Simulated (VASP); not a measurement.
HfTaN2 under changes of volume

One of the cells (11.413 Å³/atom); the others are scaled copies at fixed shape and fractional positions:

```
Ta Hf N
1.0
     1.59682    0.92193    5.16839
    -1.59682    0.92193    5.16839
     0.00000   -1.84385    5.16839
Ta Hf N
1 1 2
Direct
  0.50000 0.50000 0.50000
  0.00000 0.00000 0.00000
  0.74970 0.74970 0.74970
  0.25030 0.25030 0.25030
```

The cell comes from a database or a generator and needn't be the stable form of this composition.

* Program: VASP 6.6.1
* Functional: PBE
* Potentials or basis: VASP PAW PBE potentials, release 64 (Ta_pv, Hf_pv, N)
* Cutoff: 520 eV
* k mesh: 10 × 10 × 10
* Occupations: fermi-dirac, width 0.05 eV
* Spin: no spin polarisation

```csv
volume (Å³/atom),energy over the lowest point (meV/atom),pressure (GPa),largest force (eV/Å)
10.518,38.56,21.2,0.124
10.742,14.36,13.4,0.104
10.965,0.56,6.3,0.085
11.413,0.00,-5.7,0.048
11.637,11.42,-10.8,0.032
11.861,?,?,?
```

Task: What does the run at 11.861 Å³/atom give?

Result: Energy over the lowest point 29.58 meV/atom; pressure -15.3 GPa; largest force 0.016 eV/Å.

Worked out: A Birch-Murnaghan fit of order 3 (a polynomial in V^(-2/3)) to the other rows has its minimum at 11.19 Å³/atom with B0 = V·E''(V) = 299 GPa and B' = 4.4 at fixed shape and positions, which overstates the stiffness. It gives 29.63 meV/atom at 11.861 Å³/atom, against the run's 29.58, and -dE/dV = -15.3 GPa, against -15.3.

Energies are extrapolated to zero smearing.

Time and hardware: 6 timed runs behind this (PBE equation of state; inputs of 4 atoms) needed 2.7 to 3.9 min of wall time each (median 3 min), on one MPI rank of Intel Xeon 6975P-C (Granite Rapids). Launch command: `mpirun -np 1 vasp_std > vasp.out`. The hosts were shared with other jobs, which can slow a run.
